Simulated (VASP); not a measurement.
# Mo (Im-3m) in VASP: further runs, part 2 of 2

VASP 6.6.1.

**3. Single point, LDA (grid = ENCUT=400 dk=0.27 cell=3x3x3 ISMEAR=1 SIGMA=0.1 LREAL=Auto EDIFF=1e-06)**

File INCAR:

```
PREC     = Accurate       # precision mode
ENCUT    = 400            # plane-wave cutoff, eV
EDIFF    = 1E-6           # SCF threshold, eV
ISMEAR   = 1              # smearing method
SIGMA    = 0.1            # smearing width, eV
LREAL    = Auto         
LASPH    = True           # aspherical terms in the spheres
NELM     = 120            # most SCF steps
ALGO     = Fast           # electronic algorithm
ISIF     = 2              # what is computed and relaxed
LWAVE    = False          # write WAVECAR
LCHARG   = False          # write CHGCAR
NBANDS   = 215            # bands
```

File KPOINTS:

```
Automatic mesh
0
Gamma
  4 4 4
```

File POSCAR:

```
Mo
1.0
   -4.7514269157      4.7514269157      4.7514269157
    4.7514269157     -4.7514269157      4.7514269157
    4.7514269157      4.7514269157     -4.7514269157
Mo
27
Direct
    0.0000000000      0.0000000000      0.0000000000
    0.0000000000      0.0000000000      0.3333333333
    0.0000000000      0.0000000000      0.6666666667
    0.0000000000      0.3333333333      0.0000000000
    0.0000000000      0.3333333333      0.3333333333
    0.0000000000      0.3333333333      0.6666666667
    0.0000000000      0.6666666667      0.0000000000
    0.0000000000      0.6666666667      0.3333333333
    0.0000000000      0.6666666667      0.6666666667
    0.3333333333      0.0000000000      0.0000000000
    0.3333333333      0.0000000000      0.3333333333
    0.3333333333      0.0000000000      0.6666666667
    0.3333333333      0.3333333333      0.0000000000
    0.3333333333      0.3333333333      0.3333333333
    0.3333333333      0.3333333333      0.6666666667
    0.3333333333      0.6666666667      0.0000000000
    0.3333333333      0.6666666667      0.3333333333
    0.3333333333      0.6666666667      0.6666666667
    0.6666666667      0.0000000000      0.0000000000
    0.6666666667      0.0000000000      0.3333333333
    0.6666666667      0.0000000000      0.6666666667
    0.6666666667      0.3333333333      0.0000000000
    0.6666666667      0.3333333333      0.3333333333
    0.6666666667      0.3333333333      0.6666666667
    0.6666666667      0.6666666667      0.0000000000
    0.6666666667      0.6666666667      0.3333333333
    0.6666666667      0.6666666667      0.6666666667
```

Potentials or basis: VASP PAW LDA potentials, release 64 (Mo_sv).

The run is started by

```bash
$ cat potpaw_LDA.64/Mo_sv/POTCAR > POTCAR
$ mpirun -np 1 vasp_std > vasp.out
```

OUTCAR:

```text
PREC = Accurate
   ENCUT = 400
   EDIFF = 1E-6
   ISMEAR = 1
   LREAL = Auto
   LASPH = True
   NELM = 120
   ISIF = 2

 Found      8 irreducible k-points:

 Following reciprocal coordinates:
            Coordinates               Weight
  0.000000  0.000000  0.000000      1.000000
  0.250000  0.000000  0.000000     12.000000
  0.500000  0.000000  0.000000      6.000000
  0.250000  0.250000  0.000000     24.000000
  0.250000  0.250000  0.250000      2.000000
 -0.250000  0.250000  0.250000      6.000000
   k-points           NKPTS =      8   k-points in BZ     NKDIM =      8   number of bands    NBANDS=    215
   number of dos      NEDOS =    301   number of ions     NIONS =     27
   total plane-waves  NPLWV = 157464
   dimension x,y,z NGX =    54 NGY =   54 NGZ =   54
   dimension x,y,z NGXF=   108 NGYF=  108 NGZF=  108
   ions per type =              27
   NGX,Y,Z   is equivalent  to a cutoff of  10.91, 10.91, 10.91 a.u.
   NGXF,Y,Z  is equivalent  to a cutoff of  21.82, 21.82, 21.82 a.u.
 SYSTEM =  unknown system
   PREC   = accura    normal or accurate (medium, high low for compatibility)
   ISTART =      0    job   : 0-new  1-cont  2-samecut
   ICHARG =      2    charge: 1-file 2-atom 10-const
   ISPIN  =      1    spin polarized calculation?
   LNONCOLLINEAR =      F non collinear calculations
   LSORBIT =      F    spin-orbit coupling
   LASPH  =      T    aspherical Exc in radial PAW
   ENCUT  =  400.0 eV  29.40 Ry    5.42 a.u.  13.42 13.42 13.42*2*pi/ulx,y,z
   NELM   =    120;   NELMIN=  2; NELMDL= -5     # of ELM steps
   EDIFF  = 0.1E-05   stopping-criterion for ELM
   LREAL  =      T    real-space projection
   EDIFFG = 0.1E-04   stopping-criterion for IOM
   NSW    =      0    number of steps for IOM
   IBRION =     -1    ionic relax: 0-MD 1-quasi-New 2-CG
   NFREE  =      0    steps in history (QN), initial steepest desc. (CG)
   ISIF   =      2    stress and relaxation
   ISYM   =      2    0-nonsym 1-usesym 2-fastsym
   POTIM  = 0.5000    time-step for ionic-motion
   TEBEG  =    0.0;   TEEND  =   0.0 temperature during run
   PSTRESS=    0.0 pullay stress
   NELECT =     378.0000    total number of electrons
   NUPDOWN=      -1.0000    fix difference up-down
   EMIN   =  10.00;   EMAX   =-10.00  energy-range for DOS
   EFERMI =   0.00;   METHOD = LEGACY
   ISMEAR =     1;   SIGMA  =   0.10  broadening in eV -4-tet -1-fermi 0-gaus
   EFERMI_NEDOS =   21; number of points for ismear=-14 and -15
   IALGO  =     68    algorithm
   IMIX   =      4    mixing-type and parameters
     AMIX     =   0.40;   BMIX     =  1.00
     AMIX_MAG =   1.60;   BMIX_MAG =  1.00
  volume/ion in A,a.u.               =      15.89       107.24
  Fermi-wavevector in a.u.,A,eV,Ry     =   1.569380  2.965698 33.510508  2.462953
  Thomas-Fermi vector in A             =   2.671271
   LORBIT       =      0    0 simple, 1 ext, 2 COOP (PROOUT), +10 PAW based schemes
   GGA     = CA    functional components
   LHFCALC =     F    Hartree Fock is set to
   AEXX    =    0.0000 exact exchange contribution
   IVDW    =     0    specifies the selected vdW correction
   LEPSILON=     F    determine dielectric tensor
   LRPA    =     F    only Hartree local field effects (RPA)
 non-spin polarized calculation
 RMM-DIIS sequential band-by-band and
 Methfessel and Paxton  Order N= 1 SIGMA  =   0.10
  energy-cutoff  :      400.00
  volume of cell :      429.07
 maximum number of plane-waves:      7836
 NGX is ok and might be reduce to    54
   NGX = 27   NGY = 27   NGZ = 27

 number of electron     378.0000152 magnetization

 Free energy of the ion-electron system (eV)
  ---------------------------------------------------
  ext. energy  EPLUGINS =         0.00000000
  ---------------------------------------------------
  free energy    TOTEN  =      -327.04575139 eV

  energy without entropy =     -327.03866773  energy(sigma->0) =     -327.04339017

 E-fermi :  12.1472     XC(G=0): -13.5117

 val. band max:       12.0857567268   @ k =   0.5000   0.5000   0.2500
 cond. band min:      12.1522327827   @ k =   0.5000   0.5000   0.2500
 fundamental gap:      0.0664760559
 Fermi energy:        12.1471669428

 k-point     1 :       0.0000    0.0000    0.0000
  band No.  band energies     occupation
      1     -48.7288      2.00000
      2     -48.5393      2.00000
      3     -48.5393      2.00000
      4     -48.5393      2.00000
      5     -48.5393      2.00000
      6     -48.5393      2.00000
[... 193 lines left out ...]
    200      13.6072     -0.00000
    201      13.6073     -0.00000

 k-point     2 :       0.2500    0.0000    0.0000
  band No.  band energies     occupation
      1     -48.7122      2.00000
      2     -48.6032      2.00000
      3     -48.5628      2.00000
      4     -48.5628      2.00000
      5     -48.5628      2.00000
      6     -48.5628      2.00000
[... 193 lines left out ...]
    200      13.2228     -0.00000
    201      13.2357     -0.00000

 k-point     3 :       0.5000    0.0000    0.0000
  band No.  band energies     occupation
      1     -48.6664      2.00000
      2     -48.6664      2.00000
      3     -48.5714      2.00000
      4     -48.5714      2.00000
      5     -48.5714      2.00000
      6     -48.5714      2.00000
[... 193 lines left out ...]
    200      13.2442     -0.00000
    201      13.3933     -0.00000

 k-point     4 :       0.2500    0.2500    0.0000
  band No.  band energies     occupation
      1     -48.6809      2.00000
      2     -48.6264      2.00000
      3     -48.6264      2.00000
      4     -48.5838      2.00000
      5     -48.5372      2.00000
      6     -48.5372      2.00000
[... 193 lines left out ...]
    200      13.0452     -0.00000
    201      13.1602     -0.00000

 k-point     5 :       0.2500    0.2500    0.2500
  band No.  band energies     occupation
      1     -48.6401      2.00000
      2     -48.6401      2.00000
      3     -48.6401      2.00000
      4     -48.6401      2.00000
      5     -48.4852      2.00000
      6     -48.4852      2.00000
[... 193 lines left out ...]
    200      12.6584     -0.00000
    201      12.6584     -0.00000

 k-point     6 :      -0.2500    0.2500    0.2500
  band No.  band energies     occupation
      1     -48.6958      2.00000
      2     -48.5889      2.00000
      3     -48.5889      2.00000
      4     -48.5889      2.00000
      5     -48.5889      2.00000
      6     -48.5270      2.00000
[... 193 lines left out ...]
    200      13.0587     -0.00000
    201      13.1383     -0.00000

 [... further k-points ...]

 [bands above 201 left out]

------------------------ aborting loop because EDIFF is reached ----------------------------------------

  FORCE on cell =-STRESS in cart. coord.  units (eV):
  Direction    XX          YY          ZZ          XY          YZ          ZX
  --------------------------------------------------------------------------------------
  -------------------------------------------------------------------------------------
  Total      -37.1046538    -37.1046538    -37.1046538      0.0000000      0.0000000     -0.0000000
  in kB     -138.5500907   -138.5500907   -138.5500907      0.0000000      0.0000000     -0.0000000
  external PRESSURE =    -138.5500907 kB  Pullay stress =       0.0000000 kB

 VOLUME and BASIS-vectors are now :
 -----------------------------------------------------------------------------
  energy-cutoff  :      400.00
  volume of cell :      429.07
      direct lattice vectors                 reciprocal lattice vectors
    -4.751426916  4.751426916  4.751426916     0.000000000  0.105231546  0.105231546
     4.751426916 -4.751426916  4.751426916     0.105231546  0.000000000  0.105231546
     4.751426916  4.751426916 -4.751426916     0.105231546  0.105231546  0.000000000

 POSITION                                       TOTAL-FORCE (eV/Angst)
 -----------------------------------------------------------------------------------
      0.00000      0.00000      0.00000        -0.000000      0.000000     -0.000000
      1.58381      1.58381     -1.58381        -0.000000     -0.000000      0.000000
      3.16762      3.16762     -3.16762         0.000000      0.000000     -0.000000
      1.58381     -1.58381      1.58381        -0.000000      0.000000     -0.000000
      3.16762      0.00000      0.00000        -0.000000      0.000000      0.000000
      4.75143      1.58381     -1.58381         0.000000      0.000000     -0.000000
[... 19 lines left out ...]
      1.58381      1.58381      4.75143         0.000000      0.000000      0.000000
      3.16762      3.16762      3.16762         0.000000     -0.000000      0.000000
 -----------------------------------------------------------------------------------
    total drift:                                0.000000      0.000000      0.000000

  FREE ENERGIE OF THE ION-ELECTRON SYSTEM (eV)
  ---------------------------------------------------
  free  energy   TOTEN  =      -327.0457513937 eV

  energy  without entropy=     -327.0386677274  energy(sigma->0) =     -327.04339017
```

Run time: 22 min. Hardware: 1 thread of Intel Xeon Platinum 8488C (Sapphire Rapids), shared host; peak memory 0.5 GiB.

The run converged, but some of its settings lie outside the range that counts as converged, so its numbers aren't taken as properties of the crystal.

What came out:

```
Free energy            : -327.0458 eV
Pressure               : -13.9 GPa
Band gap on the k mesh : none (metal or under the smearing width)
```

**4. Single point, LDA (grid = ENCUT=400 dk=0.6 cell=3x3x3 ISMEAR=1 SIGMA=0.1 LREAL=Auto EDIFF=1e-06)**

INCAR is that of step 3.

File KPOINTS:

```
Automatic mesh
0
Gamma
  2 2 2
```

POSCAR is that of step 3.

The run is started by

```bash
$ cat potpaw_LDA.64/Mo_sv/POTCAR > POTCAR
$ mpirun -np 1 vasp_std > vasp.out
```

Wall time 7.3 min (1 thread of Intel Xeon Platinum 8488C (Sapphire Rapids), shared host); peak memory 0.36 GiB.

These settings aren't checked as converged: the numbers below hold their error.

Results:

```yaml
Free_energy: -328.3718 eV
Pressure: -14.0 GPa
Band_gap_on_the_k_mesh: none (metal or under the smearing width)
```

Caveat: the k mesh is coarse (spacing up to 0.47 Å⁻¹), so the values aren't converged.
